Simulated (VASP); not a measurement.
# Al16N15 (a cell with a defect) in VASP: further runs

Aim: see how the results for Al16N15 (a cell with a defect) move with the level of theory and the settings. Levels: PBE, LDA. Tasks: single point.

Program: VASP 6.6.1. These are calculated values, not measurements. Logs are shortened: lines on timing, memory, paths and dates and some standing lists are left out, and cuts for length are marked.

## Step 1: The cell of the first run

The cell holds a defect, 31 atoms: a = 6.260 Å, b = 6.260 Å, c = 10.036 Å, α = 90.00°, β = 90.00°, γ = 120.00°.

## Step 2: Single point, PBE

Input file INCAR:

```
SYSTEM = Al16N15
ALGO = Normal
EDIFF = 1E-6
ENCUT = 520
GGA = PE
GGA_COMPAT = .False.
ISIF = 2
ISMEAR = -1
LASPH = .True.
LCHARG = .False.
LREAL = Auto
LWAVE = .False.
NBANDS = 82
NELECT = 120.0
NELM = 120
PREC = Accurate
SIGMA = 0.01
```

Input file KPOINTS:

```
Automatic mesh
0
Gamma
  1 1 1
  0.25 0.25 0.25
```

Input file POSCAR:

```
Al16N15
1.0
    6.2604124020      0.0000000589      0.0000000000
   -3.1302062520      5.4216761488      0.0000000000
    0.0000000000      0.0000000000     10.0361163400
Al N
16 15
Direct
    0.3309679479      0.1670707649      0.2468256545
    0.1656427102      0.3323638146      0.5047522126
    0.3293633552      0.1690394573      0.7542389953
    0.1652516089      0.3327855999      1.0019852300
    0.3312376676      0.6630095113      0.2467856939
    0.2082000198      0.8544642746      0.5103370009
    0.3287543274      0.6581108939      0.7540412176
    0.1770404847      0.8392401513      0.9980531069
    0.8352544731      0.1669321271      0.2468798765
    0.6437790716      0.2899266572      0.5102453734
    0.8397391261      0.1692312353      0.7539244399
    0.6593118476      0.3214451064      0.9977887970
    0.8328946654      0.6656411074      0.1906366740
    0.6448336355      0.8529185584      0.5112713793
    0.8325933799      0.6651033298      0.7588902511
    0.6604060471      0.8381389031      0.9976918663
    0.3304684478      0.1674326188      0.4398615695
    0.1666659957      0.3314369772      0.1917292606
    0.3301837551      0.1681863040      0.9403437366
    0.1670715463      0.3309663737      0.6901299585
    0.3297957504      0.6641050031      0.4399246726
    0.1715483790      0.8340217479      0.1921923931
    0.3303654555      0.6663035336      0.9401219043
    0.1626836116      0.8289418916      0.6905116418
    0.8337931727      0.1679069297      0.4399749058
    0.6641406685      0.3267252464      0.1922952275
    0.8320396791      0.1677827428      0.9398878167
    0.6692099293      0.3351143909      0.6903924846
    0.6649973948      0.8335245557      0.1918562216
    0.8312930744      0.6670968509      0.9516256183
    0.6689913542      0.8281305157      0.6910809271
```

Potentials or basis: VASP PAW PBE potentials, release 64 (Al, N).

On the command line:

```sh
cat potpaw_PBE.64/Al/POTCAR potpaw_PBE.64/N/POTCAR > POTCAR
mpirun -np 1 vasp_std > vasp.out
```

OUTCAR:

```text
SYSTEM = Al16N15
   EDIFF = 1E-6
   ENCUT = 520
   GGA = PE
   ISIF = 2
   ISMEAR = -1
   LASPH = .True.
   LREAL = Auto
   NELECT = 120.0
   NELM = 120
   PREC = Accurate

 ion  position               nearest neighbor table
   1  0.331  0.167  0.247-  18 1.87  22 1.89  26 1.89  17 1.94   4 3.04   8 3.07  12 3.07   9 3.10
                             5 3.10  10 3.15   6 3.15   2 3.15   5 3.16   9 3.16  13 3.18  13 3.18
   2  0.166  0.332  0.505-  20 1.86  17 1.90  21 1.91  25 1.91  11 3.06   7 3.06   3 3.07   6 3.13
                            10 3.14  14 3.14  14 3.14  10 3.14   6 3.14   9 3.15   1 3.15   5 3.15
   3  0.329  0.169  0.754-  19 1.87  20 1.87  28 1.95  24 1.95   6 2.99  10 2.99  12 3.03   8 3.03
                             4 3.06   7 3.06  11 3.07   2 3.07  15 3.13  15 3.13  11 3.19   7 3.20
   4  0.165  0.333  0.002-  19 1.89  18 1.90  27 1.91  23 1.91   5 3.04   9 3.04   1 3.04   7 3.05
                            11 3.05   3 3.06   8 3.13  16 3.13  12 3.13  16 3.13  12 3.13   8 3.13
   5  0.331  0.663  0.247-  22 1.88  18 1.88  29 1.89  21 1.94   4 3.04  16 3.07   8 3.07   1 3.10
                             9 3.11   2 3.15   6 3.15   9 3.16   1 3.16  14 3.16  13 3.18  13 3.18
   6  0.208  0.854  0.510-  24 1.83  21 1.85  17 1.85  10 2.73  14 2.74   3 2.99   7 3.00   2 3.13
                             2 3.14   1 3.15   5 3.15  15 3.22
   7  0.329  0.658  0.754-  23 1.87  20 1.89  24 1.93  31 1.95  14 2.99   6 3.00  16 3.04   8 3.04
                             4 3.05  11 3.06   2 3.06   3 3.06  15 3.13  15 3.13   3 3.20  11 3.20
   8  0.177  0.839  0.998-  23 1.86  19 1.88  30 1.93  22 1.95  13 2.69  12 3.02  16 3.03   3 3.03
                            15 3.04   7 3.04   1 3.07   5 3.07   4 3.13   4 3.13  16 3.23  12 3.24
   9  0.835  0.167  0.247-  26 1.88  18 1.88  29 1.89  25 1.94   4 3.04  16 3.07  12 3.08   1 3.10
                             5 3.11   2 3.15  10 3.15   5 3.16   1 3.16  14 3.16  13 3.18  13 3.18
  10  0.644  0.290  0.510-  28 1.82  25 1.85  17 1.85   6 2.73  14 2.74   3 2.99  11 3.00   2 3.14
                             2 3.14   1 3.15   9 3.15  15 3.22
  11  0.840  0.169  0.754-  27 1.87  20 1.89  28 1.93  31 1.95  14 2.99  10 3.00  16 3.04  12 3.04
                             4 3.05   7 3.06   2 3.06   3 3.07  15 3.13  15 3.13   3 3.19   7 3.20
  12  0.659  0.321  0.998-  27 1.86  19 1.88  30 1.93  26 1.95  13 2.69   8 3.02  16 3.03   3 3.03
                            15 3.04  11 3.04   1 3.07   9 3.08   4 3.13   4 3.13  16 3.23   8 3.24
  13  0.833  0.666  0.191-  29 1.82  22 1.84  26 1.84  30 2.40   8 2.69  12 2.69  16 2.69   5 3.18
                             1 3.18   9 3.18   9 3.18   1 3.18   5 3.18
  14  0.645  0.853  0.511-  31 1.82  25 1.86  21 1.86   6 2.74  10 2.74  11 2.99   7 2.99   2 3.14
                             2 3.14   5 3.16   9 3.16  15 3.21
  15  0.833  0.665  0.759-  31 1.90  28 1.92  24 1.92  30 1.93  12 3.04  16 3.04   8 3.04  11 3.13
                             3 3.13   7 3.13   7 3.13   3 3.13  11 3.13  14 3.21  10 3.22   6 3.22
  16  0.660  0.838  0.998-  27 1.88  23 1.88  30 1.91  29 1.95  13 2.69  12 3.03   8 3.03  11 3.04
                             7 3.04  15 3.04   9 3.07   5 3.07   4 3.13   4 3.13   8 3.23  12 3.23
  17  0.330  0.167  0.440-   6 1.85  10 1.85   2 1.90   1 1.94
  18  0.167  0.331  0.192-   1 1.87   9 1.88   5 1.88   4 1.90
  19  0.330  0.168  0.940-   3 1.87   8 1.88  12 1.88   4 1.89
  20  0.167  0.331  0.690-   2 1.86   3 1.87   7 1.89  11 1.89
  21  0.330  0.664  0.440-   6 1.85  14 1.86   2 1.91   5 1.94
  22  0.172  0.834  0.192-  13 1.84   5 1.88   1 1.89   8 1.95
  23  0.330  0.666  0.940-   8 1.86   7 1.87  16 1.88   4 1.91
  24  0.163  0.829  0.691-   6 1.83  15 1.92   7 1.93   3 1.95
  25  0.834  0.168  0.440-  10 1.85  14 1.86   2 1.91   9 1.94
  26  0.664  0.327  0.192-  13 1.84   9 1.88   1 1.89  12 1.95
  27  0.832  0.168  0.940-  12 1.86  11 1.87  16 1.88   4 1.91
  28  0.669  0.335  0.690-  10 1.82  15 1.92  11 1.93   3 1.95
  29  0.665  0.834  0.192-  13 1.82   9 1.89   5 1.89  16 1.95
  30  0.831  0.667  0.952-  16 1.91  12 1.93   8 1.93  15 1.93  13 2.40
  31  0.669  0.828  0.691-  14 1.82  15 1.90   7 1.95  11 1.95

  LATTYP: Found a hexagonal cell.
 ALAT       =     6.2604124020
 C/A-ratio  =     1.6031078618

  Lattice vectors:

 A1 = (   6.2604124020,   0.0000000589,   0.0000000000)
 A2 = (  -3.1302062520,   5.4216761488,   0.0000000000)
 A3 = (   0.0000000000,   0.0000000000,  10.0361163400)

Analysis of symmetry for initial positions (statically):
=====================================================================
 Subroutine PRICEL returns:
 Original cell was already a primitive cell.

 Routine SETGRP: Setting up the symmetry group for a
 hexagonal supercell.

 Subroutine GETGRP returns: Found  1 space group operations
 (whereof  1 operations were pure point group operations)
 out of a pool of 24 trial point group operations.

The static configuration has the point symmetry C_1 .

Analysis of symmetry for dynamics (positions and initial velocities):
=====================================================================
 Subroutine PRICEL returns:
 Original cell was already a primitive cell.

[... 111 lines left out ...]

  Shift w.r.t. Gamma in fractional coordinates (k-lattice)
     0.250000000  0.250000000  0.250000000

 Subroutine IBZKPT returns following result:
 ===========================================

 Found      6 irreducible k-points:

 Following reciprocal coordinates:
            Coordinates               Weight
  0.250000  0.250000  0.250000      2.000000
 -0.250000  0.500000  0.250000      2.000000
  0.500000  0.250000  0.250000      2.000000
 -0.250000 -0.250000  0.250000      2.000000
  0.250000  0.500000  0.250000      2.000000
  0.500000 -0.250000  0.250000      2.000000
   k-points           NKPTS =      6   k-points in BZ     NKDIM =      6   number of bands    NBANDS=     82
   number of dos      NEDOS =    301   number of ions     NIONS =     31
   total plane-waves  NPLWV = 184320
   dimension x,y,z NGX =    48 NGY =   48 NGZ =   80
   dimension x,y,z NGXF=    96 NGYF=   96 NGZF=  160
   ions per type =              16  15
   NGX,Y,Z   is equivalent  to a cutoff of  12.75, 12.75, 13.25 a.u.
   NGXF,Y,Z  is equivalent  to a cutoff of  25.49, 25.49, 26.50 a.u.
 SYSTEM =  Al16N15
   PREC   = accura    normal or accurate (medium, high low for compatibility)
   ISTART =      0    job   : 0-new  1-cont  2-samecut
   ICHARG =      2    charge: 1-file 2-atom 10-const
   ISPIN  =      1    spin polarized calculation?
   LNONCOLLINEAR =      F non collinear calculations
   LSORBIT =      F    spin-orbit coupling
   LASPH  =      T    aspherical Exc in radial PAW
   ENCUT  =  520.0 eV  38.22 Ry    6.18 a.u.  11.64 11.64 18.66*2*pi/ulx,y,z
   NELM   =    120;   NELMIN=  2; NELMDL= -5     # of ELM steps
   EDIFF  = 0.1E-05   stopping-criterion for ELM
   LREAL  =      T    real-space projection
   EDIFFG = 0.1E-04   stopping-criterion for IOM
   NSW    =      0    number of steps for IOM
   IBRION =     -1    ionic relax: 0-MD 1-quasi-New 2-CG
   NFREE  =      0    steps in history (QN), initial steepest desc. (CG)
   ISIF   =      2    stress and relaxation
   ISYM   =      2    0-nonsym 1-usesym 2-fastsym
   POTIM  = 0.5000    time-step for ionic-motion
   TEBEG  =    0.0;   TEEND  =   0.0 temperature during run
   PSTRESS=    0.0 pullay stress
   NELECT =     120.0000    total number of electrons
   NUPDOWN=      -1.0000    fix difference up-down
   EMIN   =  10.00;   EMAX   =-10.00  energy-range for DOS
   EFERMI =   0.00;   METHOD = LEGACY
   ISMEAR =    -1;   SIGMA  =   0.01  broadening in eV -4-tet -1-fermi 0-gaus
   EFERMI_NEDOS =   21; number of points for ismear=-14 and -15
   IALGO  =     38    algorithm
   IMIX   =      4    mixing-type and parameters
     AMIX     =   0.40;   BMIX     =  1.00
     AMIX_MAG =   1.60;   BMIX_MAG =  1.00
  volume/ion in A,a.u.               =      10.99        74.15
  Fermi-wavevector in a.u.,A,eV,Ry     =   1.156204  2.184909 18.188376  1.336808
  Thomas-Fermi vector in A             =   2.292826
   LORBIT       =      0    0 simple, 1 ext, 2 COOP (PROOUT), +10 PAW based schemes
   GGA     = PE    functional components
   LHFCALC =     F    Hartree Fock is set to
   AEXX    =    0.0000 exact exchange contribution
   IVDW    =     0    specifies the selected vdW correction
   LEPSILON=     F    determine dielectric tensor
   LRPA    =     F    only Hartree local field effects (RPA)
 non-spin polarized calculation
  energy-cutoff  :      520.00
  volume of cell :      340.65
 maximum number of plane-waves:      9150
 NGX is ok and might be reduce to    48
   NGX = 23   NGY = 23   NGZ = 37

 number of electron     119.9999991 magnetization

 Free energy of the ion-electron system (eV)
  ---------------------------------------------------
  ext. energy  EPLUGINS =         0.00000000
  ---------------------------------------------------
  free energy    TOTEN  =      -248.88826981 eV

  energy without entropy =     -248.88826981  energy(sigma->0) =     -248.88826981

 E-fermi :   5.6330     XC(G=0): -10.5416

 val. band max:        5.3574006333   @ k =   0.2500   0.2500   0.2500
 cond. band min:       7.0782989591   @ k =   0.2500   0.5000   0.2500
 fundamental gap:      1.7208983258
 Fermi energy:         5.6330052880

 k-point     1 :       0.2500    0.2500    0.2500
  band No.  band energies     occupation
      1      -8.8683      2.00000
      2      -8.3651      2.00000
      3      -8.3093      2.00000
      4      -8.0283      2.00000
      5      -7.7877      2.00000
      6      -7.6858      2.00000
[... 439 lines left out ...]
     71      12.6125      0.00000
     72      12.6869      0.00000
 [bands above 72 left out]

------------------------ aborting loop because EDIFF is reached ----------------------------------------

  FORCE on cell =-STRESS in cart. coord.  units (eV):
  Direction    XX          YY          ZZ          XY          YZ          ZX
  --------------------------------------------------------------------------------------
  -------------------------------------------------------------------------------------
  Total      -22.9245115    -24.7971675    -23.2929572     -1.6176966      0.0131732     -0.0973018
  in kB     -107.8222691   -116.6300476   -109.5552025     -7.6086120      0.0619582     -0.4576456
  external PRESSURE =    -111.3358397 kB  Pullay stress =       0.0000000 kB

 VOLUME and BASIS-vectors are now :
 -----------------------------------------------------------------------------
  energy-cutoff  :      520.00
  volume of cell :      340.65
      direct lattice vectors                 reciprocal lattice vectors
     6.260412402  0.000000059  0.000000000     0.159733885  0.092222403  0.000000000
    -3.130206252  5.421676149  0.000000000    -0.000000002  0.184444804  0.000000000
     0.000000000  0.000000000 10.036116340     0.000000000  0.000000000  0.099640136

 POSITION                                       TOTAL-FORCE (eV/Angst)
 -----------------------------------------------------------------------------------
      1.54903      0.90580      2.47717         0.114010     -0.051695      0.005709
     -0.00338      1.80197      5.06575        -0.100918      0.057534     -0.009582
      1.53282      0.91648      7.56963         0.088170     -0.077829     -0.009050
     -0.00714      1.80426      0.01992        -0.149769      0.103300      0.006336
     -0.00167      3.59462      2.47677         0.137754     -0.070312      0.009252
     -1.37123      4.63263      5.12180        -0.045316     -0.041446      0.064789
[... 23 lines left out ...]
      3.11609      3.61678      9.55063         0.174056     -0.099828     -0.010686
      1.59594      4.48986      6.93577        -0.125349      0.113097     -0.051546
 -----------------------------------------------------------------------------------
    total drift:                               -0.001694     -0.016434     -0.005267

  FREE ENERGIE OF THE ION-ELECTRON SYSTEM (eV)
  ---------------------------------------------------
  free  energy   TOTEN  =      -248.8882698093 eV

  energy  without entropy=     -248.8882698093  energy(sigma->0) =     -248.88826981
```

Wall time 4.7 min (1 thread of Intel Xeon Platinum 8375C at 2.90GHz (Ice Lake), shared host); peak memory 0.46 GiB.

Results:

```
Free energy   : -248.8883 eV
Largest force : 0.287 eV/Å
```

Forces on the atoms (eV/Å):
```
Al   0.114 -0.052  0.006
Al  -0.101  0.058 -0.010
Al   0.088 -0.078 -0.009
Al  -0.150  0.103  0.006
Al   0.138 -0.070  0.009
Al  -0.045 -0.041  0.065
Al   0.057 -0.052  0.016
Al  -0.115  0.020 -0.014
Al   0.108 -0.069  0.005
Al  -0.008  0.048  0.043
Al   0.111 -0.057  0.000
Al  -0.082  0.082  0.037
Al   0.169 -0.136 -0.002
Al  -0.118  0.062 -0.110
Al   0.142 -0.060  0.003
Al  -0.156  0.067 -0.014
N    0.045 -0.010 -0.042
N   -0.169  0.102 -0.003
N    0.190 -0.104 -0.034
N   -0.161  0.085 -0.002
N    0.215 -0.029 -0.001
N   -0.182  0.059 -0.038
N    0.206 -0.115  0.003
N   -0.140  0.084  0.035
N    0.142 -0.164  0.004
N   -0.126  0.141 -0.056
N    0.185 -0.104  0.024
N   -0.162  0.094  0.047
N   -0.242  0.123  0.093
N    0.174 -0.100 -0.011
N   -0.125  0.113 -0.052
```

Levels at points of the mesh, in eV from the Fermi level:
| k point | band 56 | band 57 | band 58 | band 59 | band 60 | band 61 | band 62 | band 63 | band 64 | band 65 |
| --- | --- | --- | --- | --- | --- | --- | --- | --- | --- | --- |
| (0.25, 0.25, 0.25) | -0.64 | -0.56 | -0.46 | -0.39 | -0.28 | 1.45 | 3.82 | 4.37 | 4.65 | 5.37 |

Caveat: the k points lie up to 1.16 Å⁻¹ apart; the cell carries a net charge on a neutralising background, which shifts energy and pressure; the cell is charged against a uniform background, so pressure and absolute levels hang on convention.

[end of part 1 of 3]
